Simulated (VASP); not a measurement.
# MgPd (Pm-3m) in VASP: single point with PBEsol

Aim: the single point of MgPd with PBEsol.

Program: VASP 6.6.1. These are calculated values, not measurements. Logs are shortened: lines on timing, memory, paths and dates and some standing lists are left out, and cuts for length are marked.

### 1 The crystal as given

The structure is cubic, space group Pm-3m (No. 221). Conventional cell: a = 3.143 Å, b = 3.143 Å, c = 3.143 Å, α = 90.00°, β = 90.00°, γ = 90.00°. Mg (site symmetry m-3m) has 8 Pd at 2.72 Å as nearest neighbours. Pd (site symmetry m-3m) is surrounded by 8 Mg at 2.72 Å.

### 2 Single point, PBEsol

Contents of INCAR:

```
SYSTEM = MgPd
ALGO     = Normal         ! electronic algorithm
EDIFF    = 1E-6           ! SCF threshold, eV
ENCUT    = 520            ! plane-wave cutoff, eV
GGA      = PS             ! functional
ISIF     = 2              ! what is computed and relaxed
ISMEAR   = -1             ! smearing method
LASPH    = .True.         ! aspherical terms in the spheres
LCHARG   = .False.        ! write CHGCAR
LREAL    = .False.        ! projectors in reciprocal space
LWAVE    = .False.        ! write WAVECAR
NBANDS   = 13             ! bands
NELM     = 100            ! most SCF steps
PREC     = Accurate       ! precision mode
SIGMA    = 0.05           ! smearing width, eV
```

Contents of KPOINTS:

```
k-points
0
Gamma
  10 10 10
  0 0 0
```

Contents of POSCAR:

```
MgPd
1.0
    3.1431276043      0.0000000000      0.0000000000
    0.0000000000      3.1431276043      0.0000000000
    0.0000000000      0.0000000000      3.1431276043
Mg Pd
1 1
Direct
    0.0000000000      0.0000000000      0.0000000000
    0.5000000000      0.5000000000      0.5000000000
```

Potentials or basis: VASP PAW PBE potentials, release 64 (Mg, Pd).

The run is started by

```sh
cat potpaw_PBE.64/Mg/POTCAR potpaw_PBE.64/Pd/POTCAR > POTCAR
mpirun -np 1 vasp_std > vasp.out
```

OUTCAR:

```text
SYSTEM = MgPd
   EDIFF = 1E-6
   ENCUT = 520
   GGA = PS
   ISIF = 2
   ISMEAR = -1
   LASPH = .True.
   LREAL = .False.
   NELM = 100
   PREC = Accurate

 ion  position               nearest neighbor table
   1  0.000  0.000  0.000-   2 2.72   2 2.72   2 2.72   2 2.72   2 2.72   2 2.72   2 2.72   2 2.72

   2  0.500  0.500  0.500-   1 2.72   1 2.72   1 2.72   1 2.72   1 2.72   1 2.72   1 2.72   1 2.72

  LATTYP: Found a simple cubic cell.
 ALAT       =     3.1431276043

  Lattice vectors:

 A1 = (   3.1431276043,   0.0000000000,   0.0000000000)
 A2 = (   0.0000000000,   3.1431276043,   0.0000000000)
 A3 = (   0.0000000000,   0.0000000000,   3.1431276043)

Analysis of symmetry for initial positions (statically):
=====================================================================
 Subroutine PRICEL returns:
 Original cell was already a primitive cell.

 Routine SETGRP: Setting up the symmetry group for a
 simple cubic supercell.

 Subroutine GETGRP returns: Found 48 space group operations
 (whereof 48 operations were pure point group operations)
 out of a pool of 48 trial point group operations.

The static configuration has the point symmetry O_h .

Analysis of symmetry for dynamics (positions and initial velocities):
=====================================================================
 Subroutine PRICEL returns:
 Original cell was already a primitive cell.

 Routine SETGRP: Setting up the symmetry group for a
 simple cubic supercell.

 Subroutine GETGRP returns: Found 48 space group operations
 (whereof 48 operations were pure point group operations)
 out of a pool of 48 trial point group operations.

The dynamic configuration has the point symmetry O_h .

 Subroutine INISYM returns: Found 48 space group operations
 (whereof 48 operations are pure point group operations),
 and found     1 'primitive' translations

----------------------------------------------------------------------------------------

                                     Primitive cell

  volume of cell :      31.0517

  direct lattice vectors                    reciprocal lattice vectors
     3.143127604  0.000000000  0.000000000     0.318154439  0.000000000  0.000000000
     0.000000000  3.143127604  0.000000000     0.000000000  0.318154439  0.000000000
     0.000000000  0.000000000  3.143127604     0.000000000  0.000000000  0.318154439

  length of vectors
     3.143127604  3.143127604  3.143127604     0.318154439  0.318154439  0.318154439

  position of ions in fractional coordinates (direct lattice)
     0.000000000  0.000000000  0.000000000
     0.500000000  0.500000000  0.500000000

  ion indices of the primitive-cell ions
   primitive index   ion index
                 1           1
                 2           2

----------------------------------------------------------------------------------------

 KPOINTS: k-points

Automatic generation of k-mesh.
 Grid dimensions read from file:
 generate k-points for:   10   10   10

 Generating k-lattice:

  Cartesian coordinates                     Fractional coordinates (reciprocal lattice)
     0.031815444  0.000000000  0.000000000     0.100000000  0.000000000  0.000000000
     0.000000000  0.031815444  0.000000000     0.000000000  0.100000000  0.000000000
     0.000000000  0.000000000  0.031815444     0.000000000  0.000000000  0.100000000

  Length of vectors
     0.031815444  0.031815444  0.031815444

  Shift w.r.t. Gamma in fractional coordinates (k-lattice)
     0.000000000  0.000000000  0.000000000

 Subroutine IBZKPT returns following result:
 ===========================================

 Found     56 irreducible k-points:

 Following reciprocal coordinates:
            Coordinates               Weight
  0.000000  0.000000  0.000000      1.000000
  0.100000  0.000000  0.000000      6.000000
  0.200000  0.000000  0.000000      6.000000
  0.300000  0.000000  0.000000      6.000000
  0.400000  0.000000  0.000000      6.000000
  0.500000  0.000000  0.000000      3.000000
[... 16 lines left out ...]
  0.200000  0.100000  0.100000     24.000000
  0.300000  0.100000  0.100000     24.000000
 [... further k-points ...]
   k-points           NKPTS =     56   k-points in BZ     NKDIM =     56   number of bands    NBANDS=     13
   number of dos      NEDOS =    301   number of ions     NIONS =      2
   total plane-waves  NPLWV =  13824
   dimension x,y,z NGX =    24 NGY =   24 NGZ =   24
   dimension x,y,z NGXF=    48 NGYF=   48 NGZF=   48
   ions per type =               1   1
   NGX,Y,Z   is equivalent  to a cutoff of  12.69, 12.69, 12.69 a.u.
   NGXF,Y,Z  is equivalent  to a cutoff of  25.39, 25.39, 25.39 a.u.
 SYSTEM =  MgPd
   PREC   = accura    normal or accurate (medium, high low for compatibility)
   ISTART =      0    job   : 0-new  1-cont  2-samecut
   ICHARG =      2    charge: 1-file 2-atom 10-const
   ISPIN  =      1    spin polarized calculation?
   LNONCOLLINEAR =      F non collinear calculations
   LSORBIT =      F    spin-orbit coupling
   LASPH  =      T    aspherical Exc in radial PAW
   ENCUT  =  520.0 eV  38.22 Ry    6.18 a.u.   5.84  5.84  5.84*2*pi/ulx,y,z
   NELM   =    100;   NELMIN=  2; NELMDL= -5     # of ELM steps
   EDIFF  = 0.1E-05   stopping-criterion for ELM
   LREAL  =      F    real-space projection
   EDIFFG = 0.1E-04   stopping-criterion for IOM
   NSW    =      0    number of steps for IOM
   IBRION =     -1    ionic relax: 0-MD 1-quasi-New 2-CG
   NFREE  =      0    steps in history (QN), initial steepest desc. (CG)
   ISIF   =      2    stress and relaxation
   ISYM   =      2    0-nonsym 1-usesym 2-fastsym
   POTIM  = 0.5000    time-step for ionic-motion
   TEBEG  =    0.0;   TEEND  =   0.0 temperature during run
   PSTRESS=    0.0 pullay stress
   NELECT =      12.0000    total number of electrons
   NUPDOWN=      -1.0000    fix difference up-down
   EMIN   =  10.00;   EMAX   =-10.00  energy-range for DOS
   EFERMI =   0.00;   METHOD = LEGACY
   ISMEAR =    -1;   SIGMA  =   0.05  broadening in eV -4-tet -1-fermi 0-gaus
   EFERMI_NEDOS =   21; number of points for ismear=-14 and -15
   IALGO  =     38    algorithm
   IMIX   =      4    mixing-type and parameters
     AMIX     =   0.40;   BMIX     =  1.00
     AMIX_MAG =   1.60;   BMIX_MAG =  1.00
  volume/ion in A,a.u.               =      15.53       104.77
  Fermi-wavevector in a.u.,A,eV,Ry     =   1.192449  2.253402 19.346603  1.421935
  Thomas-Fermi vector in A             =   2.328487
   LORBIT       =      0    0 simple, 1 ext, 2 COOP (PROOUT), +10 PAW based schemes
   GGA     = PS    functional components
   LHFCALC =     F    Hartree Fock is set to
   AEXX    =    0.0000 exact exchange contribution
   IVDW    =     0    specifies the selected vdW correction
   LEPSILON=     F    determine dielectric tensor
   LRPA    =     F    only Hartree local field effects (RPA)
 non-spin polarized calculation
  energy-cutoff  :      520.00
  volume of cell :       31.05
 maximum number of plane-waves:       860
 NGX is ok and might be reduce to    24
   NGX = 11   NGY = 11   NGZ = 11

 number of electron      12.0000006 magnetization

 Free energy of the ion-electron system (eV)
  ---------------------------------------------------
  ext. energy  EPLUGINS =         0.00000000
  ---------------------------------------------------
  free energy    TOTEN  =        -9.09364002 eV

  energy without entropy =       -9.08492854  energy(sigma->0) =       -9.08928428

 E-fermi :   6.7943     XC(G=0): -11.4231

 val. band max:        6.7911195956   @ k =   0.5000   0.4000   0.1000
 cond. band min:       6.8126128322   @ k =   0.4000   0.4000   0.3000
 fundamental gap:      0.0214932367
 Fermi energy:         6.7943456180

 k-point     1 :       0.0000    0.0000    0.0000
  band No.  band energies     occupation
      1      -0.9036      2.00000
      2       2.7153      2.00000
      3       2.7153      2.00000
      4       4.7649      2.00000
      5       4.7649      2.00000
      6       4.7649      2.00000
      7      13.9379      0.00000
      8      13.9379      0.00000
      9      13.9379      0.00000
     10      16.7378      0.00000
     11      16.7378      0.00000
     12      21.5236      0.00000
     13      26.3857      0.00000

 k-point     2 :       0.1000    0.0000    0.0000
  band No.  band energies     occupation
      1      -0.7359      2.00000
      2       2.7491      2.00000
      3       2.7866      2.00000
      4       4.6797      2.00000
      5       4.6797      2.00000
      6       4.7746      2.00000
      7      12.6400      0.00000
      8      14.1678      0.00000
      9      14.1678      0.00000
     10      16.6084      0.00000
     11      17.7422      0.00000
     12      22.1265      0.00000
     13      25.5382      0.00000

 k-point     3 :       0.2000    0.0000    0.0000
  band No.  band energies     occupation
      1      -0.2505      2.00000
      2       2.8395      2.00000
      3       2.9756      2.00000
      4       4.4684      2.00000
      5       4.4684      2.00000
      6       4.8002      2.00000
      7      10.5890      0.00000
      8      14.8046      0.00000
      9      14.8046      0.00000
     10      16.2657      0.00000
     11      18.8792      0.00000
     12      23.9479      0.00000
     13      23.9572      0.00000

 k-point     4 :       0.3000    0.0000    0.0000
  band No.  band energies     occupation
      1       0.4892      2.00000
      2       2.9554      2.00000
      3       3.2057      2.00000
      4       4.2269      2.00000
      5       4.2269      2.00000
      6       4.8320      2.00000
      7       8.6647      0.00000
      8      15.7204      0.00000
      9      15.7204      0.00000
     10      15.8373      0.00000
     11      19.6729      0.00000
     12      22.3092      0.00000
     13      22.3092      0.00000

 k-point     5 :       0.4000    0.0000    0.0000
  band No.  band energies     occupation
      1       1.3163      2.00000
      2       3.0528      2.00000
      3       3.3527      2.00000
      4       4.0450      2.00000
      5       4.0450      2.00000
      6       4.8581      2.00000
      7       7.1723      0.00104
      8      15.4888      0.00000
      9      16.7186      0.00000
     10      16.7186      0.00000
     11      20.3918      0.00000
     12      20.8888      0.00000
     13      20.8888      0.00000
[... 257 lines left out ...]
 k-point    22 :       0.1000    0.1000    0.1000
  band No.  band energies     occupation
      1      -0.4049      2.00000
      2       2.8755      2.00000
      3       2.8755      2.00000
      4       4.5865      2.00000
      5       4.6064      2.00000
      6       4.6064      2.00000
      7      12.8341      0.00000
      8      12.8341      0.00000
      9      13.4748      0.00000
     10      18.2225      0.00000
     11      18.2225      0.00000
     12      23.0818      0.00000
     13      24.1182      0.00000

 k-point    23 :       0.2000    0.1000    0.1000
  band No.  band energies     occupation
      1       0.0701      2.00000
      2       2.9635      2.00000
      3       3.0719      2.00000
      4       4.3763      2.00000
      5       4.3890      2.00000
      6       4.6280      2.00000
      7      10.9101      0.00000
      8      13.3535      0.00000
      9      13.8959      0.00000
     10      17.8674      0.00000
     11      19.7936      0.00000
     12      22.7309      0.00000
     13      22.8231      0.00000

 k-point    24 :       0.3000    0.1000    0.1000
  band No.  band energies     occupation
      1       0.7889      2.00000
      2       3.0804      2.00000
      3       3.2475      2.00000
      4       4.1102      2.00000
      5       4.2559      2.00000
      6       4.6618      2.00000
      7       8.9649      0.00000
      8      14.0481      0.00000
      9      14.7081      0.00000
     10      17.3366      0.00000
     11      20.7413      0.00000
     12      21.1829      0.00000
     13      21.9157      0.00000

 [... further k-points ...]

------------------------ aborting loop because EDIFF is reached ----------------------------------------

  FORCE on cell =-STRESS in cart. coord.  units (eV):
  Direction    XX          YY          ZZ          XY          YZ          ZX
  --------------------------------------------------------------------------------------
  -------------------------------------------------------------------------------------
  Total       -0.0016672     -0.0016672     -0.0016672      0.0000000      0.0000000     -0.0000000
  in kB       -0.0860217     -0.0860217     -0.0860217      0.0000000      0.0000000     -0.0000000
  external PRESSURE =      -0.0860217 kB  Pullay stress =       0.0000000 kB

 VOLUME and BASIS-vectors are now :
 -----------------------------------------------------------------------------
  energy-cutoff  :      520.00
  volume of cell :       31.05
      direct lattice vectors                 reciprocal lattice vectors
     3.143127604  0.000000000  0.000000000     0.318154439  0.000000000  0.000000000
     0.000000000  3.143127604  0.000000000     0.000000000  0.318154439  0.000000000
     0.000000000  0.000000000  3.143127604     0.000000000  0.000000000  0.318154439

 POSITION                                       TOTAL-FORCE (eV/Angst)
 -----------------------------------------------------------------------------------
      0.00000      0.00000      0.00000         0.000000      0.000000      0.000000
      1.57156      1.57156      1.57156         0.000000      0.000000      0.000000
 -----------------------------------------------------------------------------------
    total drift:                                0.000000     -0.000000     -0.000000

  FREE ENERGIE OF THE ION-ELECTRON SYSTEM (eV)
  ---------------------------------------------------
  free  energy   TOTEN  =        -9.0936400210 eV

  energy  without entropy=       -9.0849285403  energy(sigma->0) =       -9.08928428
```

Run time: 8.6 s. Hardware: 1 thread of AMD EPYC 9R45 (Zen 5), shared host; peak memory 0.12 GiB.

Results:

| Property | Result |
| --- | --- |
| Free energy | -9.0936 eV |
| Pressure | 0.0 GPa |
| Band gap on the k mesh | none (metal or under the smearing width) |

Levels at points of the mesh, in eV from the Fermi level:
```csv
k point,band 2,band 3,band 4,band 5,band 6,band 7,band 8,band 9,band 10,band 11
"(0.00, 0.00, 0.00)",-4.08,-4.08,-2.03,-2.03,-2.03,7.14,7.14,7.14,9.94,9.94
"(0.50, 0.00, 0.00)",-3.70,-3.43,-2.82,-2.82,-1.93,-0.23,8.56,10.48,10.48,13.40
"(0.50, 0.50, 0.00)",-3.75,-2.70,-2.70,-1.31,-0.25,-0.25,2.72,5.37,13.45,14.22
"(0.50, 0.50, 0.50)",-4.25,-4.25,-1.26,-1.26,3.45,3.45,3.45,6.50,7.27,7.27
```

Caveat: the PAW data sets were made with another functional, which shifts forces and pressure a little.
